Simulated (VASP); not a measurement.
# TePt: how cutoff and mesh change the relaxed cell, part 2 of 2

Aim: test the relaxed volume of TePt against cutoff and mesh. The starting structure is a measured crystal structure from the Crystallography Open Database. The first relaxation on each setting starts from this cell expanded by 3 % in volume.

VASP 6.6.1.

Results so far: reference 22.50 Å³ an atom; a cutoff of 230 eV 22.06 Å³ an atom; a 6×6×6 mesh 22.60 Å³ an atom.

The database entry behind the starting cell differs from later determinations by our own check (c about 0.8 % long), so it need not match the best structure at ambient conditions.

## 5. Relaxation with a cutoff of 600 eV

Level of this step: PBEsol; plane waves and PAW (Pt, Te) (VASP).

Against step 2 the input has ENCUT = 600. This run starts from the cell of an earlier relaxation, which isn't shown; the restart sets up the plane waves anew.

Contents of INCAR:

```
SYSTEM = TePt
PREC = Accurate
ENCUT = 600
EDIFF = 1E-06
NELM = 100
ISMEAR = 1
SIGMA = 0.15
LREAL = .FALSE.
ALGO = Normal
GGA = PS
NBANDS = 22
LASPH = .TRUE.
LORBIT = 11
LWAVE = .FALSE.
LCHARG = .FALSE.
KPAR = 16
IBRION = 2
NSW = 50
ISIF = 3
EDIFFG = -0.006
```

Contents of POSCAR:

```
TePt
1.0
    1.9783330321      1.1421911086      6.6378275312
   -1.9783330321      1.1421911086      6.6378275312
    0.0000000000     -2.2843822172      6.6378275312
Pt Te
2 2
Direct
    0.6301308724      0.6301308724      0.6301308724
    0.3698691276      0.3698691276      0.3698691276
    0.9015435869      0.9015435869      0.9015435869
    0.0984564131      0.0984564131      0.0984564131
```

Contents of KPOINTS:

```
Automatic mesh
0
Gamma
10 10 10
0 0 0
```

PAW data sets: Pt and Te (PBE family, release 64).

Run with:

```sh
$ mpirun -np 16 vasp_std
```

Output:

```text
[... set-up lines as in an earlier step ...]
 entering main loop
       N       E                     dE             d eps       ncg     rms          rms(c)
DAV:   1     0.180361967810E+03    0.18036E+03   -0.15376E+04  5104   0.144E+03
DAV:   2    -0.145530477006E+02   -0.19492E+03   -0.18172E+03  6048   0.254E+02
DAV:   3    -0.229921838453E+02   -0.84391E+01   -0.82500E+01  6182   0.511E+01
DAV:   4    -0.231174911445E+02   -0.12531E+00   -0.12520E+00  6024   0.688E+00
[...]
DAV:  12    -0.223580814353E+02    0.36754E-06   -0.18211E-05  5908   0.303E-02    0.371E-02
DAV:  13    -0.223580804141E+02    0.10212E-05   -0.24229E-06  4390   0.122E-02    0.126E-02
DAV:  14    -0.223580799919E+02    0.42224E-06   -0.12065E-06  3110   0.709E-03
   1 F= -.22358080E+02 E0= -.22357995E+02  d E =-.223581E+02
[...]
reached required accuracy - stopping structural energy minimisation
```

Elapsed: 45 s, on 16 MPI ranks of Intel Xeon 6975P-C (Granite Rapids), shared host; peak memory 10 GiB; 12 min of CPU time.

OUTCAR, selected parts (step 5):

```text
  Total        0.0078183      0.0078183     -0.0039242      0.0000000      0.0000000     -0.0000000
  in kB        0.1391904      0.1391904     -0.0698624      0.0000000      0.0000000     -0.0000000
  external PRESSURE =       0.0695061 kB  Pullay stress =       0.0000000 kB

 POSITION                                       TOTAL-FORCE (eV/Angst)
 -----------------------------------------------------------------------------------
      0.00000      0.00000     12.54810         0.000000     -0.000000      0.005337
      0.00000      0.00000      7.36538         0.000000     -0.000000     -0.005337
      0.00000      0.00000     17.95287         0.000000      0.000000     -0.003465
      0.00000      0.00000      1.96061         0.000000      0.000000      0.003465
 -----------------------------------------------------------------------------------
    total drift:                               -0.000000     -0.000000     -0.000000

  FREE ENERGIE OF THE ION-ELECTRON SYSTEM (eV)
  ---------------------------------------------------
  free  energy   TOTEN  =       -22.3580799919 eV

  energy  without entropy=      -22.3578244914  energy(sigma->0) =      -22.35799483

[... 2 parts as in an earlier step ...]

[... 2 further parts left out ...]
[key lines of the parts left out:]
E-fermi :   8.3827
```

With a cutoff of 600 eV the cell ends at 22.499 Å³ an atom, -0.01 % from the reference.

## 6. Relaxation with a 14×14×14 mesh

Against step 2 the input has a 14×14×14 mesh. This run starts from the cell of an earlier relaxation, which isn't shown; the restart sets up the plane waves anew.

Edit INCAR of step 5 so:

```diff
@@ -2,3 +2,3 @@
 PREC = Accurate
-ENCUT = 600
+ENCUT = 450
 EDIFF = 1E-06
```

Contents of POSCAR:

```
TePt
1.0
    1.9803391520      1.1433493424      6.6200872959
   -1.9803391520      1.1433493424      6.6200872959
    0.0000000000     -2.2866986849      6.6200872959
Pt Te
2 2
Direct
    0.6301566347      0.6301566347      0.6301566347
    0.3698433653      0.3698433653      0.3698433653
    0.9015773946      0.9015773946      0.9015773946
    0.0984226054      0.0984226054      0.0984226054
```

Contents of KPOINTS:

```
Automatic mesh
0
Gamma
14 14 14
0 0 0
```

Run with:

```sh
$ mpirun -np 16 vasp_std
```

Output:

```text
[... set-up lines as in an earlier step ...]
 entering main loop
       N       E                     dE             d eps       ncg     rms          rms(c)
DAV:   1     0.152614811543E+03    0.15261E+03   -0.13065E+04 12672   0.115E+03
DAV:   2    -0.161477617414E+02   -0.16876E+03   -0.15765E+03 15314   0.225E+02
DAV:   3    -0.230187724732E+02   -0.68710E+01   -0.67409E+01 15272   0.455E+01
DAV:   4    -0.231176449494E+02   -0.98872E-01   -0.98793E-01 15514   0.606E+00
[...]
DAV:  12    -0.223574340765E+02    0.47366E-06   -0.18043E-05 14894   0.301E-02    0.371E-02
DAV:  13    -0.223574330562E+02    0.10203E-05   -0.24371E-06 10682   0.122E-02    0.126E-02
DAV:  14    -0.223574326313E+02    0.42489E-06   -0.12060E-06  7668   0.711E-03
   1 F= -.22357433E+02 E0= -.22357202E+02  d E =-.223574E+02
[...]
2 F= -.22357428E+02 E0= -.22357200E+02  d E =0.458416E-05
[...]
3 F= -.22357435E+02 E0= -.22357206E+02  d E =-.232636E-05
[...]
4 F= -.22357435E+02 E0= -.22357205E+02  d E =-.239627E-05
[...]
reached required accuracy - stopping structural energy minimisation
```

Run time: 94 s. Hardware: 16 MPI ranks; peak memory 11 GiB; 25 min of CPU time.

OUTCAR, selected parts (step 6):

```text
  Total       -0.0103624     -0.0103624      0.0068870      0.0000000     -0.0000000      0.0000000
  in kB       -0.1845670     -0.1845670      0.1226665      0.0000000     -0.0000000      0.0000000
  external PRESSURE =      -0.0821559 kB  Pullay stress =       0.0000000 kB

 POSITION                                       TOTAL-FORCE (eV/Angst)
 -----------------------------------------------------------------------------------
      0.00000     -0.00000     12.51645         0.000000     -0.000000      0.003734
      0.00000     -0.00000      7.34591         0.000000      0.000000     -0.003734
      0.00000     -0.00000     17.90737         0.000000      0.000000     -0.002079
      0.00000     -0.00000      1.95498         0.000000     -0.000000      0.002079
 -----------------------------------------------------------------------------------
    total drift:                               -0.000000      0.000000     -0.000000

  FREE ENERGIE OF THE ION-ELECTRON SYSTEM (eV)
  ---------------------------------------------------
  free  energy   TOTEN  =       -22.3574350276 eV

  energy  without entropy=      -22.3567460630  energy(sigma->0) =      -22.35720537

[... 1 part as in an earlier step ...]

[... 3 further parts left out ...]
[key lines of the parts left out:]
E-fermi :   8.3799
```

With a 14×14×14 mesh the cell ends at 22.488 Å³ an atom, -0.05 % from the reference.

## 7. Comparison

| run | volume (Å³/atom) | change (%) | pressure left (GPa) | core minutes |
| --- | --- | --- | --- | --- |
| reference | 22.5 | - | 0.01 | 126.0 |
| a cutoff of 230 eV | 22.057 | -1.97 | -0.02 | 29.6 |
| a 6×6×6 mesh | 22.596 | 0.42 | 0.0 | 26.3 |
| a cutoff of 600 eV | 22.499 | -0.01 | 0.01 | 114.0 |
| a 14×14×14 mesh | 22.488 | -0.05 | -0.01 | 136.0 |

Core minutes are wall time times ranks, summed over the relaxations behind a row (those for a bulk modulus apart), on shared hosts.

## 8. Results

```
volume of the reference                          : 22.50 Å³/atom
volume against the reference, a cutoff of 230 eV : -1.97 %
volume against the reference, a 6×6×6 mesh       : +0.42 %
volume against the reference, a cutoff of 600 eV : -0.01 %
volume against the reference, a 14×14×14 mesh    : -0.05 %
```

**Reading.** The volume moves most with a cutoff of 230 eV: -1.97 %, a by -0.3 % and c by -1.4 % against the reference (450 eV, 10×10×10 mesh). On finer settings it changes by -0.01 % with a cutoff of 600 eV and -0.05 % with a 14×14×14 mesh. The bonds form layers, and no dispersion term is on, so the spacing between them is unreliable throughout. A cell that shrinks at the lower cutoff is the usual mark of Pulay stress, the error that a plane-wave basis makes when it is kept while the volume changes. Further runs on this material are not shown.

[Lines on the potential files, build, host, timing and source positions are cut from VASP's logs without a mark.]

[Logs are printed without paths, hosts, clocks, repeated set-up lines and the standing remarks that a program may print on its own settings, such as how far it seeks lower states.]

[Hosts, paths, dates, database ids (printed as entryN), source tags and the programs' standing remarks are cut or masked in the printed files.]
